## The occupied band width of sodium, climbed in three steps

Sodium crystallises in the body-centred cubic structure: each atom has eight neighbours at the corners of a cube and six more slightly farther away. It gives one 3s electron to a common sea, and this sea holds the ions together. The ions disturb it so little that the occupied band is close to the parabola of free electrons. Its lowest state lies at Γ, the centre of the Brillouin zone, and its width is the depth of that state below the Fermi level.

Angle-resolved photoemission measures this depth. The value here comes from "Lifetime of quasi-particles in the nearly-free electron metal Sodium" (2021, arXiv:2112.00422), for a Na(110) film about 15 nm thick on tungsten.

| quantity, as the paper describes it | measured | unit | conditions | method | source |
| --- | --- | --- | --- | --- | --- |
| valence band width: occupied band width, band bottom at Gamma to Fermi level, from quartic dispersion fit along Gamma-N | 2.78 | eV | 20 K | ARPES, 70 eV photons | this paper |

The number is an extrapolation, and the paper gives no error for it. The fitted data end at 2.263 eV, and the signal near the band bottom is weak, which the paper puts down to matrix elements. The paper also labels the cut both Γ–N and ⟨100⟩. In a body-centred cubic crystal Γ–N runs along ⟨110⟩, but the bottom at Γ is common to both directions.

The target is a miss of 0.2 eV or less. Earlier photoemission, cited in the paper and taken at a coarser resolution of 0.3 eV, gave 2.5 to 2.61 eV, so measurements themselves differ by about that much. A tighter demand would test the experiments as much as the theory.

All three rungs were run with VASP 6.6.1 on one cell relaxed with PBEsol, so differences between them come from the treatment of the electrons and not from the lattice.

**LDA.** This functional is built from the uniform electron gas, which sodium's valence electrons resemble, so it is the natural start. It gives 3.28 eV, too wide by 0.50 eV. A free-electron gas of the same density would have a width of about 3.3 eV, so the result is sound as a band calculation, but it misses the target. The next rung should cure whatever comes from the unevenness of the density.

**PBE.** Adding the density gradient leaves the width at 3.28 eV. In so smooth a metal, at a fixed cell, this is no surprise. The target is missed by as much as before. What remains to try is a functional that can change the mass of the electrons in the band.

**r2SCAN.** This functional also depends on the kinetic energy density, which adds to the one-electron equation a term acting like a changed mass. The change goes the wrong way: the width grows to 3.49 eV and the miss to 0.71 eV. The run took about six times the CPU time of the PBE run, with 27 self-consistency steps against 10 and a different iterative solver.

| quantity | level | computed | measured | computed − measured | CPU time in min (processor) |
| --- | --- | --- | --- | --- | --- |
| Occupied band width at Γ (eV) | LDA at the PBEsol cell | 3.28 | 2.78 | +0.50 (+18.1 %) | 0.3 (Xeon 6975P) |
|  | PBE at the PBEsol cell | 3.28 |  | +0.50 (+18.1 %) | 0.32 (Xeon 6975P) |
|  | r2SCAN at the PBEsol cell | 3.49 |  | +0.71 (+25.5 %) | 1.9 (Xeon 6975P) |

The r2SCAN run shows how the width is read. `METAGGA = R2SCAN` selects the functional, and the first entry under `KPOINTS_OPT` is Γ. The last self-consistency step shown changes the energy by far less than the threshold `EDIFF`. At Γ the three levels near −25.58 eV are 2p core states; the fourth, at −3.1256 eV, is the band bottom. Subtracting it from the Fermi energy, 0.3646808615 eV, gives 3.49 eV.

Input file:

```
=== INCAR ===
PREC = Accurate ; ENCUT = 520
EDIFF = 1E-6 ; ISMEAR = 1
SIGMA = 0.1 ; LREAL = False
LASPH = True ; NELM = 80
ALGO = Normal ; ISIF = 2
LWAVE = False ; LCHARG = False
METAGGA = R2SCAN ; LMIXTAU = True
NBANDS = 10
=== KPOINTS ===
Automatic mesh
0
Gamma
  12 12 12
=== KPOINTS_OPT ===
explicit points
188
Reciprocal
 0.0000000000  0.0000000000  0.0000000000 1
 0.0263157895 -0.0263157895  0.0263157895 1
 0.0526315789 -0.0526315789  0.0526315789 1
 0.0789473684 -0.0789473684  0.0789473684 1
 0.1052631579 -0.1052631579  0.1052631579 1
 0.1315789474 -0.1315789474  0.1315789474 1
[...]
=== POSCAR ===
Na
1.0
   -2.0853890600      2.0853890600      2.0853890600
    2.0853890600     -2.0853890600      2.0853890600
    2.0853890600      2.0853890600     -2.0853890600
  Na
     1
Direct
     0.0000000000000000    0.0000000000000000    0.0000000000000000
=== PAW datasets ===
Na_pv (PBE set)
[the cell comes from an earlier relaxation]
```

Command:

```
mpirun -np 1 vasp_std > vasp.out
```

What it prints ([...] marks what is left out):

```
--- OSZICAR ---
N       E                     dE             d eps       ncg     rms          rms(c)
[...]
DAV:  26    -0.354914862935E+01    0.19155E-05   -0.22899E-09   760   0.383E-04    0.223E-05
DAV:  27    -0.354914862427E+01    0.50788E-08   -0.88852E-10   758   0.294E-04
   1 F= -.35491486E+01 E0= -.35488937E+01  d E =-.764740E-03
--- OUTCAR ---
The static configuration has the point symmetry O_h .
 Subroutine INISYM returns: Found 48 space group operations
 Found     72 irreducible k-points:
   k-points           NKPTS =     72   k-points in BZ     NKDIM =     72   number of bands    NBANDS=     10
[...]
 Fermi energy:         0.3646808615
[...]
[levels in eV at the symmetry points, from vasprun.xml: bands up to no. 4 | those above; the bands overlap]
  Γ   -25.5821 -25.5821 -25.5819  -3.1256  |  12.9693  12.9698  12.9698
  H   -25.6100 -25.6100 -25.6098   5.1427  |   5.1427   5.7902   5.7903
  P   -25.6010 -25.6010 -25.6008   3.2778  |   3.2779   3.2779   5.6782
  N   -25.6210 -25.5950 -25.5821   1.1407  |   1.8637   9.1618  10.5669
```

Time: 1.9 min of wall time (1.9 min of CPU time) on 1 MPI rank of Intel Xeon 6975P-C (Granite Rapids), shared host; peak memory 0.18 GiB.

No level meets the target, and all err towards too wide a band. Part of this is probably the cell. PBEsol gives a lattice constant of 4.171 Å, whereas the usual low-temperature value, recalled here, is 4.23 Å. The width of a nearly free band falls as the inverse square of the lattice constant, so the larger cell should take off roughly 0.1 eV at each level. That would bring LDA close to the 3.18 eV of an earlier LDA calculation cited in the paper. Bands computed at 4.23 Å would settle this share; about 0.4 eV would remain for LDA and PBE, and 0.6 eV for r2SCAN.

Smaller causes can be set aside. The Fermi level is uncertain by somewhat less than 0.1 eV: a second PBE run, made for the density of states on a denser 18×18×18 mesh with the tetrahedron method in place of smearing, puts it 0.07 eV higher. That would widen the band to about 3.35 eV, enlarge the miss and leave the width somewhat above the cited 3.18 eV even at the larger cell. Spin-orbit coupling, absent from the runs, hardly touches an s state. Sodium can partly change to a close-packed stacking when cold, but at equal density a free-electron band keeps its width.

On the experimental side, the older photoemission values are lower still and would enlarge every miss. A cut that passed beside Γ would make the band look too shallow, but the paper's scan of the photon energy places Γ near 69 eV, close to the 70 eV used. The short path of the photoelectron blurs the momentum normal to the surface, which mixes in shallower states and could make the band look narrower. The paper rejects such final-state effects as the source of the enhanced mass, because de Haas–van Alphen work gave a similar $m^*/m$ of 1.256. That mass, however, also contains the drag of lattice vibrations, which acts only near the Fermi level, so it does not fix the depth of the band bottom. Some contribution from blurring remains possible.

The main cause is probably that a Kohn–Sham level is not the energy of removing an electron. The paper reads the narrowing as an effect of interactions between electrons, with $m^*/m$ of 1.14 relative to the cited LDA width. Its measured scattering rates lead to a similar 1.18, though that step takes the band-width result as an input, so the check is not fully independent. Calculations it cites that treat electron removal explicitly all give narrower bands than LDA: 2.96 eV for a free-electron gas in the random phase approximation, and 2.51 to 2.89 eV for GW-type methods, the lowest with spin fluctuations included. The paper finds the first narrowing too weak, and its main result speaks against the spin-fluctuation calculation, whose scattering rates come out far above the measured ones. The direction is right, but the spread among the rest is too large to fix the amount. Electron energy-loss data gave masses of only 1.05 ± 0.04 and 1.0, which the paper attributes to the weaker screening of electron–hole pairs.

For potassium and rubidium one may expect the same sign of error from LDA and PBE, and the same sensitivity to the lattice constant. The size of the error does not carry over, since interactions weigh more as the electron gas thins out and less in a dense metal such as aluminium. In caesium nearby d states already bend the band, and in transition metals neither the free-electron scaling nor the widening seen here with r2SCAN can be taken for granted.
